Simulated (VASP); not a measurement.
# C in VASP: single point with PBE

Aim: the single point of C with PBE.

All numbers are computed with VASP 6.6.1; they aren't measurements. Logs are shortened: lines on timing, memory, paths and dates and some standing lists are left out, and cuts for length are marked.

**1. The cell of the first run**

The cell holds a slab with vacuum, 16 atoms: a = 2.460 Å, b = 2.460 Å, c = 47.927 Å, α = 90.00°, β = 90.00°, γ = 120.00°.

**2. Single point, PBE**

INCAR

```
SYSTEM = C
PREC = Accurate ; ENCUT = 520
EDIFF = 1E-6 ; ISMEAR = 0
SIGMA = 0.1 ; LREAL = Auto
LASPH = .True. ; NELM = 80
ALGO = Normal ; ISIF = 2
LWAVE = .False. ; LCHARG = .False.
LDIPOL = .True. ; IDIPOL = 3
DIPOL = 0.5 0.5 0.500 ; GGA = PE
NBANDS = 46
```

KPOINTS

```
regular mesh
0
Gamma
  12 12 1
  0 0 0
```

POSCAR

```
C
1.0
    2.4599989212      0.0000000000      0.0000000000
   -1.2299994606      2.1304215590      0.0000000000
    0.0000000000      0.0000000000     47.9269948901
C
16
Direct
    0.0000000000      0.0000000000      0.2086506785
    0.6666666667      0.3333333333      0.2090227746
    0.3333333333      0.6666666667      0.2786042826
    0.6666666667      0.3333333333      0.2793484749
    0.6666666667      0.3333333333      0.3485578867
    0.0000000000      0.0000000000      0.3493020790
    0.6666666667      0.3333333333      0.4188835869
    0.3333333333      0.6666666667      0.4192556831
    0.6666666667      0.3333333333      0.5541474527
    0.3333333333      0.6666666667      0.5541495169
    0.0000000000      0.0000000000      0.6425915115
    0.3333333333      0.6666666667      0.6425917788
    0.3333333333      0.6666666667      0.7299940838
    0.6666666667      0.3333333333      0.7299943097
    0.3333333333      0.6666666667      0.8181687328
    0.0000000000      0.0000000000      0.8181708420
```

Potentials or basis: VASP PAW PBE potentials, release 64 (C).

On the command line:

```sh
$ cat potpaw_PBE.64/C/POTCAR > POTCAR
$ mpirun -np 1 vasp_std > vasp.out
```

OUTCAR:

```text
SYSTEM = C
   PREC = Accurate
   ENCUT = 520
   EDIFF = 1E-6
   ISMEAR = 0
   LREAL = Auto
   LASPH = .True.
   NELM = 80
   ISIF = 2
   GGA = PE

 ion  position               nearest neighbor table
   1  0.000  0.000  0.209-   2 1.42   2 1.42   2 1.42
   2  0.667  0.333  0.209-   1 1.42   1 1.42   1 1.42
   3  0.333  0.667  0.279-   4 1.42   4 1.42   4 1.42
   4  0.667  0.333  0.279-   3 1.42   3 1.42   3 1.42
   5  0.667  0.333  0.349-   6 1.42   6 1.42   6 1.42
   6  0.000  0.000  0.349-   5 1.42   5 1.42   5 1.42
[... 8 lines left out ...]
  15  0.333  0.667  0.818-  16 1.42  16 1.42  16 1.42
  16  0.000  0.000  0.818-  15 1.42  15 1.42  15 1.42

  LATTYP: Found a hexagonal cell.
 ALAT       =     2.4599989212
 C/A-ratio  =    19.4825267918

  Lattice vectors:

 A1 = (   2.4599989212,   0.0000000000,   0.0000000000)
 A2 = (  -1.2299994606,   2.1304215590,   0.0000000000)
 A3 = (   0.0000000000,   0.0000000000,  47.9269948901)

Analysis of symmetry for initial positions (statically):
=====================================================================
 Subroutine PRICEL returns:
 Original cell was already a primitive cell.

 Routine SETGRP: Setting up the symmetry group for a
 hexagonal supercell.

 Subroutine GETGRP returns: Found  6 space group operations
 (whereof  6 operations were pure point group operations)
 out of a pool of 24 trial point group operations.

The static configuration has the point symmetry C_3v.

Analysis of symmetry for dynamics (positions and initial velocities):
=====================================================================
 Subroutine PRICEL returns:
 Original cell was already a primitive cell.

 Routine SETGRP: Setting up the symmetry group for a
 hexagonal supercell.

 Subroutine GETGRP returns: Found  6 space group operations
 (whereof  6 operations were pure point group operations)
 out of a pool of 24 trial point group operations.

The dynamic configuration has the point symmetry C_3v.

 Subroutine INISYM returns: Found  6 space group operations
 (whereof  6 operations are pure point group operations),
 and found     1 'primitive' translations

----------------------------------------------------------------------------------------

                                     Primitive cell

  volume of cell :     251.1775

  direct lattice vectors                    reciprocal lattice vectors
     2.459998921  0.000000000  0.000000000     0.406504243  0.234695334  0.000000000
    -1.229999461  2.130421559  0.000000000     0.000000000  0.469390669  0.000000000
     0.000000000  0.000000000 47.926994890     0.000000000  0.000000000  0.020865068

  length of vectors
     2.459998921  2.459998921 47.926994890     0.469390669  0.469390669  0.020865068

  position of ions in fractional coordinates (direct lattice)
     0.000000000  0.000000000  0.208650678
     0.666666667  0.333333333  0.209022775
     0.333333333  0.666666667  0.278604283
     0.666666667  0.333333333  0.279348475
     0.666666667  0.333333333  0.348557887
     0.000000000  0.000000000  0.349302079
[... 8 lines left out ...]
     0.333333333  0.666666667  0.818168733
     0.000000000  0.000000000  0.818170842

  ion indices of the primitive-cell ions
   primitive index   ion index
                 1           1
                 2           2
                 3           3
                 4           4
                 5           5
                 6           6
[... 8 lines left out ...]
                15          15
                16          16

----------------------------------------------------------------------------------------

 KPOINTS: regular mesh

Automatic generation of k-mesh.
 Grid dimensions read from file:
 generate k-points for:   12   12    1

 Generating k-lattice:

  Cartesian coordinates                     Fractional coordinates (reciprocal lattice)
     0.033875354  0.019557945  0.000000000     0.083333333  0.000000000  0.000000000
     0.000000000  0.039115889  0.000000000     0.000000000  0.083333333  0.000000000
     0.000000000  0.000000000  0.020865068     0.000000000  0.000000000  1.000000000

  Length of vectors
     0.039115889  0.039115889  0.020865068

  Shift w.r.t. Gamma in fractional coordinates (k-lattice)
     0.000000000  0.000000000  0.000000000

 Subroutine IBZKPT returns following result:
 ===========================================

 Found     19 irreducible k-points:

 Following reciprocal coordinates:
            Coordinates               Weight
  0.000000  0.000000  0.000000      1.000000
  0.083333 -0.000000  0.000000      6.000000
  0.166667 -0.000000  0.000000      6.000000
  0.250000 -0.000000  0.000000      6.000000
  0.333333 -0.000000  0.000000      6.000000
  0.416667 -0.000000  0.000000      6.000000
[... 11 lines left out ...]
  0.333333  0.250000  0.000000     12.000000
  0.333333  0.333333  0.000000      2.000000
   k-points           NKPTS =     19   k-points in BZ     NKDIM =     19   number of bands    NBANDS=     46
   number of dos      NEDOS =    301   number of ions     NIONS =     16
   total plane-waves  NPLWV = 116640
   dimension x,y,z NGX =    18 NGY =   18 NGZ =  360
   dimension x,y,z NGXF=    36 NGYF=   36 NGZF=  720
   ions per type =              16
   NGX,Y,Z   is equivalent  to a cutoff of  12.16, 12.16, 12.49 a.u.
   NGXF,Y,Z  is equivalent  to a cutoff of  24.33, 24.33, 24.97 a.u.
 SYSTEM =  C
   PREC   = accura    normal or accurate (medium, high low for compatibility)
   ISTART =      0    job   : 0-new  1-cont  2-samecut
   ICHARG =      2    charge: 1-file 2-atom 10-const
   ISPIN  =      1    spin polarized calculation?
   LNONCOLLINEAR =      F non collinear calculations
   LSORBIT =      F    spin-orbit coupling
   LASPH  =      T    aspherical Exc in radial PAW
   ENCUT  =  520.0 eV  38.22 Ry    6.18 a.u.   4.57  4.57 89.11*2*pi/ulx,y,z
   NELM   =     80;   NELMIN=  2; NELMDL= -5     # of ELM steps
   EDIFF  = 0.1E-05   stopping-criterion for ELM
   LREAL  =      T    real-space projection
   EDIFFG = 0.1E-04   stopping-criterion for IOM
   NSW    =      0    number of steps for IOM
   IBRION =     -1    ionic relax: 0-MD 1-quasi-New 2-CG
   NFREE  =      0    steps in history (QN), initial steepest desc. (CG)
   ISIF   =      2    stress and relaxation
   ISYM   =      2    0-nonsym 1-usesym 2-fastsym
   POTIM  = 0.5000    time-step for ionic-motion
   TEBEG  =    0.0;   TEEND  =   0.0 temperature during run
   PSTRESS=    0.0 pullay stress
   NELECT =      64.0000    total number of electrons
   NUPDOWN=      -1.0000    fix difference up-down
   EMIN   =  10.00;   EMAX   =-10.00  energy-range for DOS
   EFERMI =   0.00;   METHOD = LEGACY
   ISMEAR =     0;   SIGMA  =   0.10  broadening in eV -4-tet -1-fermi 0-gaus
   EFERMI_NEDOS =   21; number of points for ismear=-14 and -15
   IALGO  =     38    algorithm
   IMIX   =      4    mixing-type and parameters
     AMIX     =   0.40;   BMIX     =  1.00
     AMIX_MAG =   1.60;   BMIX_MAG =  1.00
  volume/ion in A,a.u.               =      15.70       105.94
  Fermi-wavevector in a.u.,A,eV,Ry     =   1.037866  1.961282 14.655730  1.077166
  Thomas-Fermi vector in A             =   2.172324
   LORBIT       =      0    0 simple, 1 ext, 2 COOP (PROOUT), +10 PAW based schemes
   GGA     = PE    functional components
   LHFCALC =     F    Hartree Fock is set to
   AEXX    =    0.0000 exact exchange contribution
   IVDW    =     0    specifies the selected vdW correction
   LEPSILON=     F    determine dielectric tensor
   LRPA    =     F    only Hartree local field effects (RPA)
 non-spin polarized calculation
 Gauss-broadening in eV      SIGMA  =   0.10
  energy-cutoff  :      520.00
  volume of cell :      251.18
 maximum number of plane-waves:      6854
   NGX =  9   NGY =  9   NGZ =179

 dipolmoment           0.000000      0.000000      0.000079 electrons x Angstroem

 number of electron      63.9999981 magnetization

 dipolmoment           0.000000      0.000000     -0.001224 electrons x Angstroem

 Free energy of the ion-electron system (eV)
  ---------------------------------------------------
  ext. energy  EPLUGINS =         0.00000000
  ---------------------------------------------------
  free energy    TOTEN  =      -147.46850331 eV

  energy without entropy =     -147.46049655  energy(sigma->0) =     -147.46449993

 E-fermi :   0.7838     XC(G=0):  -6.2663

 val. band max:        0.7831592531   @ k =   0.3333   0.3333   0.0000
 cond. band min:       0.7845340055   @ k =   0.3333   0.3333   0.0000
 fundamental gap:      0.0013747523
 Fermi energy:         0.7837738265

 k-point     1 :       0.0000    0.0000    0.0000
  band No.  band energies     occupation
      1     -18.8871      2.00000
      2     -18.8193      2.00000
      3     -18.8111      2.00000
      4     -18.8011      2.00000
      5     -18.7898      2.00000
      6     -18.7784      2.00000
[... 36 lines left out ...]
     43       7.1973      0.00000
     44       8.0216      0.00000

 k-point     2 :       0.0833   -0.0000    0.0000
  band No.  band energies     occupation
      1     -18.7210      2.00000
      2     -18.6540      2.00000
      3     -18.6461      2.00000
      4     -18.6363      2.00000
      5     -18.6251      2.00000
      6     -18.6138      2.00000
[... 36 lines left out ...]
     43       7.4135      0.00000
     44       8.2177      0.00000

 k-point     3 :       0.1667   -0.0000    0.0000
  band No.  band energies     occupation
      1     -18.2246      2.00000
      2     -18.1599      2.00000
      3     -18.1530      2.00000
      4     -18.1436      2.00000
      5     -18.1329      2.00000
      6     -18.1220      2.00000
[... 741 lines left out ...]
     43      11.4194      0.00000
     44      11.4846      0.00000

 k-point    19 :       0.3333    0.3333    0.0000
  band No.  band energies     occupation
      1     -11.8825      2.00000
      2     -11.8447      2.00000
      3     -11.8417      2.00000
      4     -11.8396      2.00000
      5     -11.8380      2.00000
      6     -11.8358      2.00000
[... 36 lines left out ...]
     43      11.2702      0.00000
     44      11.2706      0.00000
 [bands above 44 left out]

------------------------ aborting loop because EDIFF is reached ----------------------------------------

 vacuum level on the upper side and lower side of the slab       (xc-potential included)        -0.227        -0.226

  FORCE on cell =-STRESS in cart. coord.  units (eV):
  Direction    XX          YY          ZZ          XY          YZ          ZX
  --------------------------------------------------------------------------------------
  -------------------------------------------------------------------------------------
  Total        3.4597974      3.4597974      1.0170039      0.0000000      0.0000000     -0.0000000
  in kB       22.0688951     22.0688951      6.4871289      0.0000000      0.0000000     -0.0000000
  external PRESSURE =      16.8749731 kB  Pullay stress =       0.0000000 kB

 VOLUME and BASIS-vectors are now :
 -----------------------------------------------------------------------------
  energy-cutoff  :      520.00
  volume of cell :      251.18
      direct lattice vectors                 reciprocal lattice vectors
     2.459998921  0.000000000  0.000000000     0.406504243  0.234695334  0.000000000
    -1.229999461  2.130421559  0.000000000     0.000000000  0.469390669  0.000000000
     0.000000000  0.000000000 47.926994890     0.000000000  0.000000000  0.020865068

 POSITION                                       TOTAL-FORCE (eV/Angst)
 -----------------------------------------------------------------------------------
      0.00000      0.00000     10.00000         0.000000     -0.000000      0.245212
      1.23000      0.71014     10.01783        -0.000000      0.000000     -0.330432
     -0.00000      1.42028     13.35267        -0.000000     -0.000000      0.594800
      1.23000      0.71014     13.38833         0.000000      0.000000     -0.601747
      1.23000      0.71014     16.70533        -0.000000      0.000000      0.597676
      0.00000      0.00000     16.74100        -0.000000      0.000000     -0.605872
[... 8 lines left out ...]
     -0.00000      1.42028     39.21237        -0.000000     -0.000000      0.003311
      0.00000      0.00000     39.21247        -0.000000      0.000000      0.003192
 -----------------------------------------------------------------------------------
    total drift:                                0.000000      0.000000      0.030325

  FREE ENERGIE OF THE ION-ELECTRON SYSTEM (eV)
  ---------------------------------------------------
  free  energy   TOTEN  =      -147.4685033115 eV

  energy  without entropy=     -147.4604965544  energy(sigma->0) =     -147.46449993

 vacuum level on the upper side and lower side of the slab         4.799         4.803
```

Run time: 43 min. Hardware: 1 thread of Intel Xeon 8259CL, shared host; peak memory 0.38 GiB.

What came out:

| Quantity | Value |
| --- | --- |
| Free energy | -147.4685 eV |
| Largest force | 0.606 eV/Å |
| Band gap on the k mesh | zero (filled and empty bands touch) |

Forces in eV/Å, atoms in the order of the input:
```
C    0.000  0.000  0.245
C    0.000  0.000 -0.330
C    0.000  0.000  0.595
C    0.000  0.000 -0.602
C    0.000  0.000  0.598
C    0.000  0.000 -0.606
C    0.000  0.000  0.337
C    0.000  0.000 -0.243
C    0.000  0.000 -0.003
C    0.000  0.000 -0.004
C    0.000  0.000  0.007
C    0.000  0.000  0.006
C    0.000  0.000 -0.003
C    0.000  0.000 -0.004
C    0.000  0.000  0.003
C    0.000  0.000  0.003
```

Levels at points of the mesh, in eV from the Fermi level:
| k point | band 30 | band 31 | band 32 | band 33 | band 34 | band 35 |
| --- | --- | --- | --- | --- | --- | --- |
| (0.00, 0.00, 0.00) | -3.00 | -2.99 | -2.99 | 2.99 | 3.26 | 3.59 |
| (0.50, 0.00, 0.00) | -2.31 | -2.27 | -2.12 | 1.52 | 1.56 | 1.60 |
